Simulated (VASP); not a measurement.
# Which magnetic order does CaIrO3 take?, part 4 of 4

Is CaIrO3 a ferromagnet or an antiferromagnet at this level? The start is a cell from a database of measured crystal structures.

VASP 6.6.1, plane waves and PAW; the level of theory is named at each step.

Still holding for the runs below: The magnetic state follows from one typed start and may not be the lowest.

So far, largest spin moment in the PAW sphere (μB): step 2 (magnetic order, 10 atoms, start order ferro) 0.629; step 3 (magnetic order, 10 atoms, start order antiferro) 0.549; step 4 (magnetic order, 20 atoms, start order antiferro q=(1/2,1/2,0)) 0.547; step 5 (magnetic order, 20 atoms, start order antiferro q=(0,1/2,0)) 0.59.

## 6. Magnetic order, 20 atoms, start order antiferro q=(0,0,1/2)

Level of this step: PBEsol, DFT+U (Ir d 2 eV), spin-polarised, from moments of both signs; plane waves and PAW (Ca_sv, Ir, O) (VASP).

INCAR

```
SYSTEM = CaIrO3
PREC = Normal
ENCUT = 480
EDIFF = 1E-06
NELM = 150
ISMEAR = -1
SIGMA = 0.02
LREAL = Auto
ALGO = Normal
GGA = PS
NBANDS = 94
ISPIN = 2
MAGMOM = 0 0 0 0 1 -1 1 -1 0 0 0 0 0 0 0 0 0 0 0 0
LDAU = .TRUE.
LDAUTYPE = 2
LDAUL = -1 2 -1
LDAUU = 0 2 0
LDAUJ = 0 0 0
LDAUPRINT = 1
LASPH = .TRUE.
LMAXMIX = 4
LORBIT = 11
LWAVE = .FALSE.
LCHARG = .FALSE.
KPAR = 4
AMIX = 0.2
BMIX = 1E-04
AMIX_MAG = 0.8
BMIX_MAG = 1E-04
```

POSCAR

```
CaIrO3
1.0
    1.5733000000     -4.9345000000      0.0000000000
    1.5733000000      4.9345000000      0.0000000000
    0.0000000000      0.0000000000     14.6038000000
Ca Ir O
4 4 12
Direct
    0.2498000000      0.7502000000      0.1250000000
    0.2498000000      0.7502000000      0.6250000000
    0.7502000000      0.2498000000      0.3750000000
    0.7502000000      0.2498000000      0.8750000000
    0.0000000000      0.0000000000      0.0000000000
    0.0000000000      0.0000000000      0.5000000000
    0.0000000000      0.0000000000      0.2500000000
    0.0000000000      0.0000000000      0.7500000000
    0.9244000000      0.0756000000      0.1250000000
    0.9244000000      0.0756000000      0.6250000000
    0.0756000000      0.9244000000      0.3750000000
    0.0756000000      0.9244000000      0.8750000000
    0.6276000000      0.3724000000      0.2247500000
    0.6276000000      0.3724000000      0.7247500000
    0.3724000000      0.6276000000      0.4747500000
    0.3724000000      0.6276000000      0.9747500000
    0.3724000000      0.6276000000      0.2752500000
    0.3724000000      0.6276000000      0.7752500000
    0.6276000000      0.3724000000      0.0252500000
    0.6276000000      0.3724000000      0.5252500000
```

KPOINTS

```
Automatic mesh
0
Gamma
8 8 2
0 0 0
```

Potentials, in the order of the species: Ca_sv, Ir and O (PBE family, release 64).

Command:

```
$ mpirun -np 4 vasp_std
```

What it wrote:

```text
[... set-up lines as in an earlier step ...]
 entering main loop
       N       E                     dE             d eps       ncg     rms          rms(c)
DAV:   1     0.169473360393E+04    0.16947E+04   -0.70283E+04 15880   0.152E+03
DAV:   2     0.715789087441E+02   -0.16232E+04   -0.15403E+04 16188   0.471E+02
DAV:   3    -0.149761920714E+03   -0.22134E+03   -0.21595E+03 21980   0.168E+02
DAV:   4    -0.160954315558E+03   -0.11192E+02   -0.11077E+02 23344   0.391E+01
[...]
DAV:  18    -0.138284568416E+03   -0.45786E-05   -0.26220E-05 19184   0.246E-02    0.194E-02
DAV:  19    -0.138284569913E+03   -0.14968E-05   -0.66679E-06 17048   0.123E-02    0.122E-02
DAV:  20    -0.138284570820E+03   -0.90734E-06   -0.15398E-06 11560   0.612E-03
   1 F= -.13828457E+03 E0= -.13827825E+03  d E =-.126455E-01  mag=     0.0000
```

The job ended after 6.5 min (4 MPI ranks of Intel Xeon 6975P-C (Granite Rapids), shared host; peak memory 3.8 GiB; 26 min of CPU time).

Parts of OUTCAR (step 6):

```text
  Total       -2.3923096     -6.7327715     -3.5417791      0.0000000      0.0000000      0.0000000
  in kB      -16.9035296    -47.5722715    -25.0254261      0.0000000      0.0000000      0.0000000
  external PRESSURE =     -29.8337424 kB  Pullay stress =       0.0000000 kB

 POSITION                                       TOTAL-FORCE (eV/Angst)
 -----------------------------------------------------------------------------------
      1.57330      2.46922      1.82547         0.000000      0.063647     -0.000000
      1.57330      2.46922      9.12738         0.000000      0.063647     -0.000000
      1.57330     -2.46922      5.47642         0.000000     -0.009603     -0.000000
      1.57330     -2.46922     12.77832         0.000000     -0.009603     -0.000000
      0.00000      0.00000      0.00000         0.000000     -0.010865     -0.077044
      0.00000      0.00000      7.30190         0.000000     -0.010865     -0.077044
      0.00000      0.00000      3.65095         0.000000     -0.010865      0.077044
      0.00000      0.00000     10.95285         0.000000     -0.010865      0.077044
      1.57330     -4.18840      1.82547         0.000000      0.126133     -0.000000
      1.57330     -4.18840      9.12738         0.000000      0.126133     -0.000000
      1.57330      4.18840      5.47642         0.000000     -0.222432     -0.000000
      1.57330      4.18840     12.77832         0.000000     -0.222432     -0.000000
      1.57330     -1.25928      3.28220         0.000000      0.290835      0.026185
      1.57330     -1.25928     10.58410         0.000000      0.290835      0.026185
[...]
-----------------------------------------------------------------------------------
    total drift:                                0.000000      0.000188      0.000000

  FREE ENERGIE OF THE ION-ELECTRON SYSTEM (eV)
  ---------------------------------------------------
  free  energy   TOTEN  =      -138.2845708202 eV

  energy  without entropy=     -138.2719253488  energy(sigma->0) =     -138.27824808

 magnetization (x)
# of ion       s       p       d       tot
------------------------------------------
    1        0.003   0.002   0.002   0.007
    2       -0.003  -0.002  -0.002  -0.007
    3        0.000   0.000   0.000   0.000
    4        0.000   0.000   0.000   0.000
    5        0.003   0.001   0.565   0.569
    6       -0.003  -0.001  -0.565  -0.569
    7        0.003   0.001   0.565   0.569
    8       -0.003  -0.001  -0.565  -0.569
    9        0.002   0.133   0.000   0.136
   10       -0.002  -0.133   0.000  -0.136
   11        0.000   0.000   0.000   0.000
   12        0.000   0.000   0.000   0.000
   13        0.001   0.077   0.000   0.079
[...]
--------------------------------------------------
tot          0.000   0.000   0.000   0.000

[... 3 further parts left out ...]
[key lines of the parts left out:]
E-fermi :   5.1723
```

Spin moment in the PAW sphere by atom:

| atom | spin moment in the PAW sphere (μB) |
| --- | --- |
| Ca1 | 0.007 |
| Ca2 | -0.007 |
| Ca3 | 0.000 |
| Ca4 | 0.000 |
| Ir5 | 0.569 |
| Ir6 | -0.569 |
| Ir7 | 0.569 |
| Ir8 | -0.569 |
| O9 | 0.136 |
| O10 | -0.136 |
| O11 | 0.000 |
| O12 | 0.000 |
| O13 | 0.079 |
| O14 | -0.079 |
| O15 | -0.073 |
| O16 | 0.073 |
| O17 | 0.073 |
| O18 | -0.073 |
| O19 | 0.079 |
| O20 | -0.079 |

The largest moment at the end is 0.57 μB, and the moments of the cell sum to 0.00 μB.

## 7. Summary

This step: collinear magnetic orders, PBEsol, DFT+U (Ir d 2 eV); plane waves and PAW (VASP 6.6.1).

This step runs nothing: it gathers the runs above.

This step gave:

| Property | Result |
| --- | --- |
| mean moment in the lowest run | 0.59 μB |

Orders, by row:

```
                  order  signs  energy above the lowest (meV/magnetic atom)  total moment (μB)  mean moment on carriers (μB)  gap on the mesh (eV)  signs at the end, of the atoms given a moment
                  ferro     ++                                        13.01                  2                         0.629                     0                                             ++
              antiferro     +-                                        11.55                  0                         0.549                     0                                             +-
antiferro q=(1/2,1/2,0)   +--+                                         9.42                  0                         0.547                     0                                           +--+
  antiferro q=(0,1/2,0)   +--+                                            0                  0                          0.59                0.1902                                           +--+
  antiferro q=(0,0,1/2)   +-+-                                         4.72                  0                         0.569                     0                                           +-+-
```

## 8. What came out

| Quantity | Value |
| --- | --- |
| lowest order | antiferro q=(0,1/2,0) |
| mean moment in the lowest run | 0.59 μB |

In words: The lowest run started as antiferro q=(0,1/2,0) and holds 0.59 μB on average over the atoms that were given a moment; the next state, from antiferro q=(0,0,1/2), lies 4.7 meV a magnetic atom higher. It ends with the signs +--+ and a net moment of 0.00 μB a cell: opposed moments that cancel. The cell was not relaxed for each state; their pressures run from -3.0 to -2.7 GPa, which can move the order. On this k mesh the moments and energy differences of a metal are not converged, and no denser mesh was tried, so the order found is tentative. Only these collinear orders were tried, and their comparison leaves spin-orbit coupling out.

[Lines on the potential files, build, host, timing and source positions are cut from VASP's logs without a mark.]

[Logs are printed without paths, hosts, clocks, repeated set-up lines and the standing remarks that a program may print on its own settings, such as how far it seeks lower states.]

[Hosts, paths, dates, database ids (printed as entryN), source tags and the programs' standing remarks are cut or masked in the printed files.]

[Runs that stopped without an error message from VASP are left out.]

[In band tables of VASP the shares of atoms and orbitals are scaled to a sum of 1 inside the atoms' spheres.]
